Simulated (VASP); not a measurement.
A run of VASP 6.6.1:

Contents of INCAR:

```
PREC = Accurate
ENCUT = 600
EDIFF = 1E-7
ISMEAR = 0
SIGMA = 0.1
LREAL = F
LASPH = T
NELM = 100
ALGO = Normal
ISIF = 3
LWAVE = F
LCHARG = F
GGA = PE
IVDW = 12
IBRION = 2
NSW = 70
EDIFFG = -0.005
```

Contents of KPOINTS:

```
regular mesh
0
Gamma
  12 12 12
```

POSCAR

```
YHg
1.0
    3.7274211144      0.0000000000      0.0000000000
    0.0000000000      3.7274211144      0.0000000000
    0.0000000000      0.0000000000      3.7274211144
Y Hg
1 1
Direct
    0.5000000000      0.5000000000      0.5000000000
    0.0000000000      0.0000000000      0.0000000000
```

Potentials or basis: VASP PAW PBE potentials, release 64 (Y_sv, Hg).

Launch:

```bash
$ cat potpaw_PBE.64/Y_sv/POTCAR potpaw_PBE.64/Hg/POTCAR > POTCAR
$ mpirun -np 1 vasp_std > vasp.out
```

Hardware: 1 thread of Intel(R) Xeon(R) Platinum 8375C CPU @ 2.90GHz (Ice Lake), on a shared host.

Estimate the wall time of this run.

It took 3.1 min on 1 thread of Intel(R) Xeon(R) Platinum 8375C CPU @ 2.90GHz (Ice Lake) (shared host), peak memory 0.27 GiB. Counts: scf iterations 35, k points 84, ion steps 3.
